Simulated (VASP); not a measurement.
# H4IN (Imm2) in VASP: electric field gradients with PBEsol

Aim: the electric field gradients of H4IN with PBEsol.

Program: VASP 6.6.1. These are calculated values, not measurements. Logs are shortened: lines on timing, memory, paths and dates and some standing lists are left out, and cuts for length are marked.

## Step 1: The cell of the first run

The structure is orthorhombic, space group Imm2 (No. 44). Conventional cell: a = 5.283 Å, b = 7.248 Å, c = 5.039 Å, α = 90.00°, β = 90.00°, γ = 90.00°. Within 3.2 Å of I (site symmetry mm2) lie 4 H at 2.46 to 2.79 Å. N (site symmetry mm2) has 4 H at 1.04 to 1.05 Å within 1.4 Å. Within 1.4 Å of H (site symmetry m) lie 1 N at 1.04 Å. H (site symmetry m) has 1 N at 1.05 Å within 1.4 Å.

## Step 2: Electric field gradients, PBEsol

INCAR reads:

```
SYSTEM = H4IN
ALGO = Normal ; EDIFF = 1E-8
ENCUT = 520 ; GGA = PS
ISIF = 2 ; ISMEAR = 0
LASPH = .True. ; LCHARG = .False.
LEFG = .True. ; LREAL = .False.
LWAVE = .False. ; NBANDS = 17
NELM = 60 ; PREC = Accurate
SIGMA = 0.01
```

KPOINTS reads:

```
k-points
0
Gamma
  5 5 5
  0 0 0
```

POSCAR reads:

```
H4IN
1.0
   -2.6415351950      3.6237979073      2.5196417850
    2.6415351950     -3.6237979073      2.5196417850
    2.6415351950      3.6237979073     -2.5196417850
I N H
1 1 4
Direct
    0.5293335410      0.0293335410      0.5000000000
    0.9875027269      0.9875027269      0.0000000000
    0.9829057199      0.1019234078      0.8809823121
    0.2209410958      0.1019234078      0.1190176879
    0.8651589682      0.7035004174      0.8383414492
    0.8651589682      0.0268175191      0.1616585508
```

Potentials or basis: VASP PAW PBE potentials, release 64 (I, N, H).

Started as:

```sh
$ cat potpaw_PBE.64/I/POTCAR potpaw_PBE.64/N/POTCAR potpaw_PBE.64/H/POTCAR > POTCAR
$ mpirun -np 1 vasp_std > vasp.out
```

OUTCAR:

```text
SYSTEM = H4IN
   EDIFF = 1E-8
   ENCUT = 520
   GGA = PS
   ISIF = 2
   ISMEAR = 0
   LASPH = .True.
   LREAL = .False.
   NELM = 60
   PREC = Accurate

 ion  position               nearest neighbor table
   1  0.529  0.029  0.500-
   2  0.988  0.988  0.000-   3 1.04   4 1.04   5 1.05   6 1.05
   3  0.983  0.102  0.881-   2 1.04
   4  0.221  0.102  0.119-   2 1.04
   5  0.865  0.704  0.838-   2 1.05
   6  0.865  0.027  0.162-   2 1.05

  LATTYP: Found a body centered orthorhombic cell.
 ALAT       =     5.0392835700
 B/A-ratio  =     1.0483772776
 C/A-ratio  =     1.4382194838

  Lattice vectors:

 A1 = (   2.6415351950,  -3.6237979073,   2.5196417850)
 A2 = (  -2.6415351950,  -3.6237979073,  -2.5196417850)
 A3 = (   2.6415351950,   3.6237979073,  -2.5196417850)

Analysis of symmetry for initial positions (statically):
=====================================================================
 Subroutine PRICEL returns:
 Original cell was already a primitive cell.

 Routine SETGRP: Setting up the symmetry group for a
 body centered orthorhombic supercell.

 Subroutine GETGRP returns: Found  4 space group operations
 (whereof  4 operations were pure point group operations)
 out of a pool of  8 trial point group operations.

The static configuration has the point symmetry C_2v.

Analysis of symmetry for dynamics (positions and initial velocities):
=====================================================================
 Subroutine PRICEL returns:
 Original cell was already a primitive cell.

 Routine SETGRP: Setting up the symmetry group for a
 body centered orthorhombic supercell.

 Subroutine GETGRP returns: Found  4 space group operations
 (whereof  4 operations were pure point group operations)
 out of a pool of  8 trial point group operations.

The dynamic configuration has the point symmetry C_2v.

 Subroutine INISYM returns: Found  4 space group operations
 (whereof  4 operations are pure point group operations),
 and found     1 'primitive' translations

----------------------------------------------------------------------------------------

                                     Primitive cell

  volume of cell :      96.4760

  direct lattice vectors                    reciprocal lattice vectors
    -2.641535195  3.623797907  2.519641785     0.000000000  0.137976789  0.198440907
     2.641535195 -3.623797907  2.519641785     0.189283868  0.000000000  0.198440907
     2.641535195  3.623797907 -2.519641785     0.189283868  0.137976789  0.000000000

  length of vectors
     5.143754872  5.143754872  5.143754872     0.241694824  0.274239268  0.234234876

  position of ions in fractional coordinates (direct lattice)
     0.529333541  0.029333541  0.500000000
     0.987502727  0.987502727  0.000000000
     0.982905720  0.101923408  0.880982312
     0.220941096  0.101923408  0.119017688
     0.865158968  0.703500417  0.838341449
     0.865158968  0.026817519  0.161658551

  ion indices of the primitive-cell ions
   primitive index   ion index
                 1           1
                 2           2
                 3           3
                 4           4
                 5           5
                 6           6

----------------------------------------------------------------------------------------

 KPOINTS: k-points

Automatic generation of k-mesh.
 Grid dimensions read from file:
 generate k-points for:    5    5    5

 Generating k-lattice:

  Cartesian coordinates                     Fractional coordinates (reciprocal lattice)
     0.000000000  0.027595358  0.039688181     0.200000000  0.000000000 -0.000000000
     0.037856774  0.000000000  0.039688181     0.000000000  0.200000000 -0.000000000
     0.037856774  0.027595358  0.000000000    -0.000000000  0.000000000  0.200000000

  Length of vectors
     0.048338965  0.054847854  0.046846975

  Shift w.r.t. Gamma in fractional coordinates (k-lattice)
     0.000000000  0.000000000  0.000000000

 Subroutine IBZKPT returns following result:
 ===========================================

 Found     27 irreducible k-points:

 Following reciprocal coordinates:
            Coordinates               Weight
  0.000000  0.000000  0.000000      1.000000
  0.200000 -0.000000  0.000000      4.000000
  0.400000  0.000000  0.000000      4.000000
 -0.000000  0.200000  0.000000      4.000000
  0.200000  0.200000 -0.000000      8.000000
  0.400000  0.200000  0.000000      8.000000
[... 16 lines left out ...]
 -0.400000 -0.200000  0.200000      4.000000
 -0.200000 -0.200000  0.200000      2.000000
 [... further k-points ...]
   k-points           NKPTS =     27   k-points in BZ     NKDIM =     27   number of bands    NBANDS=     17
   number of dos      NEDOS =    301   number of ions     NIONS =      6
   total plane-waves  NPLWV =  64000
   dimension x,y,z NGX =    40 NGY =   40 NGZ =   40
   dimension x,y,z NGXF=    80 NGYF=   80 NGZF=   80
   ions per type =               1   1   4
   NGX,Y,Z   is equivalent  to a cutoff of  12.93, 12.93, 12.93 a.u.
   NGXF,Y,Z  is equivalent  to a cutoff of  25.86, 25.86, 25.86 a.u.
 SYSTEM =  H4IN
   PREC   = accura    normal or accurate (medium, high low for compatibility)
   ISTART =      0    job   : 0-new  1-cont  2-samecut
   ICHARG =      2    charge: 1-file 2-atom 10-const
   ISPIN  =      1    spin polarized calculation?
   LNONCOLLINEAR =      F non collinear calculations
   LSORBIT =      F    spin-orbit coupling
   LASPH  =      T    aspherical Exc in radial PAW
   ENCUT  =  520.0 eV  38.22 Ry    6.18 a.u.   9.56  9.56  9.56*2*pi/ulx,y,z
   NELM   =     60;   NELMIN=  2; NELMDL= -5     # of ELM steps
   EDIFF  = 0.1E-07   stopping-criterion for ELM
   LREAL  =      F    real-space projection
   EDIFFG = 0.1E-06   stopping-criterion for IOM
   NSW    =      0    number of steps for IOM
   IBRION =     -1    ionic relax: 0-MD 1-quasi-New 2-CG
   NFREE  =      0    steps in history (QN), initial steepest desc. (CG)
   ISIF   =      2    stress and relaxation
   ISYM   =      2    0-nonsym 1-usesym 2-fastsym
   POTIM  = 0.5000    time-step for ionic-motion
   TEBEG  =    0.0;   TEEND  =   0.0 temperature during run
   PSTRESS=    0.0 pullay stress
   NELECT =      16.0000    total number of electrons
   NUPDOWN=      -1.0000    fix difference up-down
   EMIN   =  10.00;   EMAX   =-10.00  energy-range for DOS
   EFERMI =   0.00;   METHOD = LEGACY
   ISMEAR =     0;   SIGMA  =   0.01  broadening in eV -4-tet -1-fermi 0-gaus
   EFERMI_NEDOS =   21; number of points for ismear=-14 and -15
   IALGO  =     38    algorithm
   IMIX   =      4    mixing-type and parameters
     AMIX     =   0.40;   BMIX     =  1.00
     AMIX_MAG =   1.60;   BMIX_MAG =  1.00
  volume/ion in A,a.u.               =      16.08       108.51
  Fermi-wavevector in a.u.,A,eV,Ry     =   0.899446  1.699707 11.007156  0.809003
  Thomas-Fermi vector in A             =   2.022281
   LORBIT       =      0    0 simple, 1 ext, 2 COOP (PROOUT), +10 PAW based schemes
   GGA     = PS    functional components
   LHFCALC =     F    Hartree Fock is set to
   AEXX    =    0.0000 exact exchange contribution
   IVDW    =     0    specifies the selected vdW correction
   LEPSILON=     F    determine dielectric tensor
   LRPA    =     F    only Hartree local field effects (RPA)
 non-spin polarized calculation
 Gauss-broadening in eV      SIGMA  =   0.01
  energy-cutoff  :      520.00
  volume of cell :       96.48
 maximum number of plane-waves:      2625
 NGX is ok and might be reduce to    40
   NGX = 19   NGY = 19   NGZ = 19

 number of electron      15.9999999 magnetization

 Free energy of the ion-electron system (eV)
  ---------------------------------------------------
  ext. energy  EPLUGINS =         0.00000000
  ---------------------------------------------------
  free energy    TOTEN  =       -26.42912337 eV

  energy without entropy =      -26.42912337  energy(sigma->0) =      -26.42912337

 E-fermi :  -0.6184     XC(G=0):  -7.1525

 val. band max:       -0.7084511253   @ k =   0.0000   0.0000   0.0000
 cond. band min:       3.0843002141   @ k =   0.0000   0.0000   0.0000
 fundamental gap:      3.7927513394
 Fermi energy:        -0.6184378092

 k-point     1 :       0.0000    0.0000    0.0000
  band No.  band energies     occupation
      1     -18.8260      2.00000
      2     -11.1337      2.00000
      3      -8.4905      2.00000
      4      -8.2050      2.00000
      5      -8.1868      2.00000
      6      -0.7541      2.00000
[... 9 lines left out ...]
     16      10.6870      0.00000
     17      11.1306      0.00000

 k-point     2 :       0.2000   -0.0000    0.0000
  band No.  band energies     occupation
      1     -18.8190      2.00000
      2     -11.1602      2.00000
      3      -8.4710      2.00000
      4      -8.2045      2.00000
      5      -8.1559      2.00000
      6      -1.1995      2.00000
[... 9 lines left out ...]
     16      10.3662      0.00000
     17      10.8367      0.00000

 k-point     3 :       0.4000    0.0000    0.0000
  band No.  band energies     occupation
      1     -18.8077      2.00000
      2     -11.2014      2.00000
      3      -8.4473      2.00000
      4      -8.2035      2.00000
      5      -8.0981      2.00000
      6      -1.7785      2.00000
[... 392 lines left out ...]
 k-point    23 :      -0.4000   -0.2000    0.2000
  band No.  band energies     occupation
      1     -18.8037      2.00000
      2     -11.1747      2.00000
      3      -8.5281      2.00000
      4      -8.2139      2.00000
      5      -8.0993      2.00000
      6      -1.6697      2.00000
[... 9 lines left out ...]
     16       9.6376      0.00000
     17      10.1221      0.00000

 k-point    24 :      -0.2000   -0.2000    0.2000
  band No.  band energies     occupation
      1     -18.8108      2.00000
      2     -11.1661      2.00000
      3      -8.5273      2.00000
      4      -8.1976      2.00000
      5      -8.1010      2.00000
      6      -1.5487      2.00000
[... 9 lines left out ...]
     16       9.9690      0.00000
     17      10.0693      0.00000

 [... further k-points ...]
[... 5 lines left out ...]
  --------------------------------------------------------------------------------------
  -------------------------------------------------------------------------------------
  Total       -0.0908258     -0.4203700     -0.0719053      0.0000000      0.0000000      0.0000000
  in kB       -1.5083448     -6.9810882     -1.1941315      0.0000000      0.0000000      0.0000000
  external PRESSURE =      -3.2278548 kB  Pullay stress =       0.0000000 kB

 VOLUME and BASIS-vectors are now :
 -----------------------------------------------------------------------------
  energy-cutoff  :      520.00
  volume of cell :       96.48
      direct lattice vectors                 reciprocal lattice vectors
    -2.641535195  3.623797907  2.519641785     0.000000000  0.137976789  0.198440907
     2.641535195 -3.623797907  2.519641785     0.189283868  0.000000000  0.198440907
     2.641535195  3.623797907 -2.519641785     0.189283868  0.137976789  0.000000000

 POSITION                                       TOTAL-FORCE (eV/Angst)
 -----------------------------------------------------------------------------------
      0.00000      3.62380      0.14782         0.000000      0.000000     -0.003774
      0.00000      0.00000      4.97631         0.000000      0.000000      0.010543
      0.00000      6.38500      0.51362        -0.000000      0.035298     -0.011135
     -0.00000      0.86259      0.51362         0.000000     -0.035298     -0.011135
      1.78748      3.62380      1.84014         0.034357     -0.000000      0.007750
     -1.78748      3.62380      1.84014        -0.034357      0.000000      0.007750
 -----------------------------------------------------------------------------------
    total drift:                               -0.000000     -0.000000      0.000070

  FREE ENERGIE OF THE ION-ELECTRON SYSTEM (eV)
  ---------------------------------------------------
  free  energy   TOTEN  =       -26.4291233728 eV

  energy  without entropy=      -26.4291233728  energy(sigma->0) =      -26.42912337

 Electric field gradients (V/A^2)
---------------------------------------------------------------------
 ion       V_xx      V_yy      V_zz      V_xy      V_xz      V_yz
---------------------------------------------------------------------
   1       1.034     0.760    -1.794     0.000     0.000     0.000
   2      -5.434     6.182    -0.748     0.000     0.000     0.000
   3     -14.938    15.275    -0.337     0.000     0.000   -21.019
   4     -14.938    15.276    -0.338     0.000     0.000    21.020
   5      12.470   -12.503     0.033    -0.000    18.052     0.000
   6      12.470   -12.503     0.033    -0.000   -18.052     0.000
---------------------------------------------------------------------

 Electric field gradients after diagonalization (V/A^2)
 (convention: |V_zz| > |V_xx| > |V_yy|)
----------------------------------------------------------------------
 ion       V_xx      V_yy      V_zz     asymmetry (V_yy - V_xx)/ V_zz
----------------------------------------------------------------------
   1       1.034     0.760    -1.794       0.152
   2      -5.434    -0.748     6.182       0.758
   3     -14.953   -14.938    29.891       0.000
   4     -14.954   -14.938    29.892       0.001
   5     -12.841   -12.503    25.344       0.013
   6     -12.842   -12.503    25.344       0.013
----------------------------------------------------------------------

           NMR quadrupolar parameters

 Cq : quadrupolar parameter    Cq=e*Q*V_zz/h
 eta: asymmetry parameters     (V_yy - V_xx)/ V_zz
 Q  : nuclear electric quadrupole moment in mb (millibarn)
----------------------------------------------------------------------
 ion       Cq(MHz)       eta       Q (mb)
----------------------------------------------------------------------
   1      -0.004       0.152       1.000
   2       0.015       0.758       1.000
   3       0.072       0.000       1.000
   4       0.072       0.001       1.000
   5       0.061       0.013       1.000
   6       0.061       0.013       1.000
----------------------------------------------------------------------
```

It took 25 s on 1 thread of Intel Xeon 6975P-C (Granite Rapids), shared host; peak memory 0.25 GiB.

Results:

| Quantity | Value |
| --- | --- |
| Free energy | -26.4291 eV |
| Pressure | -0.3 GPa |
| Largest force | 0.037 eV/Å |
| Band gap on the k mesh | 3.79 eV |
| Largest electric field gradient by atom | I -1.8; N +6.2; H +29.9, +25.3 (each value once) V/Å² |

Forces in eV/Å, atoms in the order of the input:
```
I    0.000  0.000 -0.004
N    0.000  0.000  0.011
H    0.000  0.035 -0.011
H    0.000 -0.035 -0.011
H    0.034  0.000  0.008
H   -0.034  0.000  0.008
```

Electric field gradients, principal values (V/Å²):
```csv
atom,least,middle,greatest (by size)
1 I,0.760,1.034,-1.794
2 N,-0.748,-5.434,6.182
3 H,-14.938,-14.953,29.891
4 H,-14.938,-14.954,29.892
5 H,-12.503,-12.841,25.344
6 H,-12.503,-12.842,25.344
```

Caveat: without QUAD_EFG the Cq values of the log hold for a quadrupole moment of 1 mb, not for the nuclei; the PAW data sets were made with another functional, which shifts forces and pressure a little; spin-orbit coupling is left out, which moves the levels of the heavy elements.
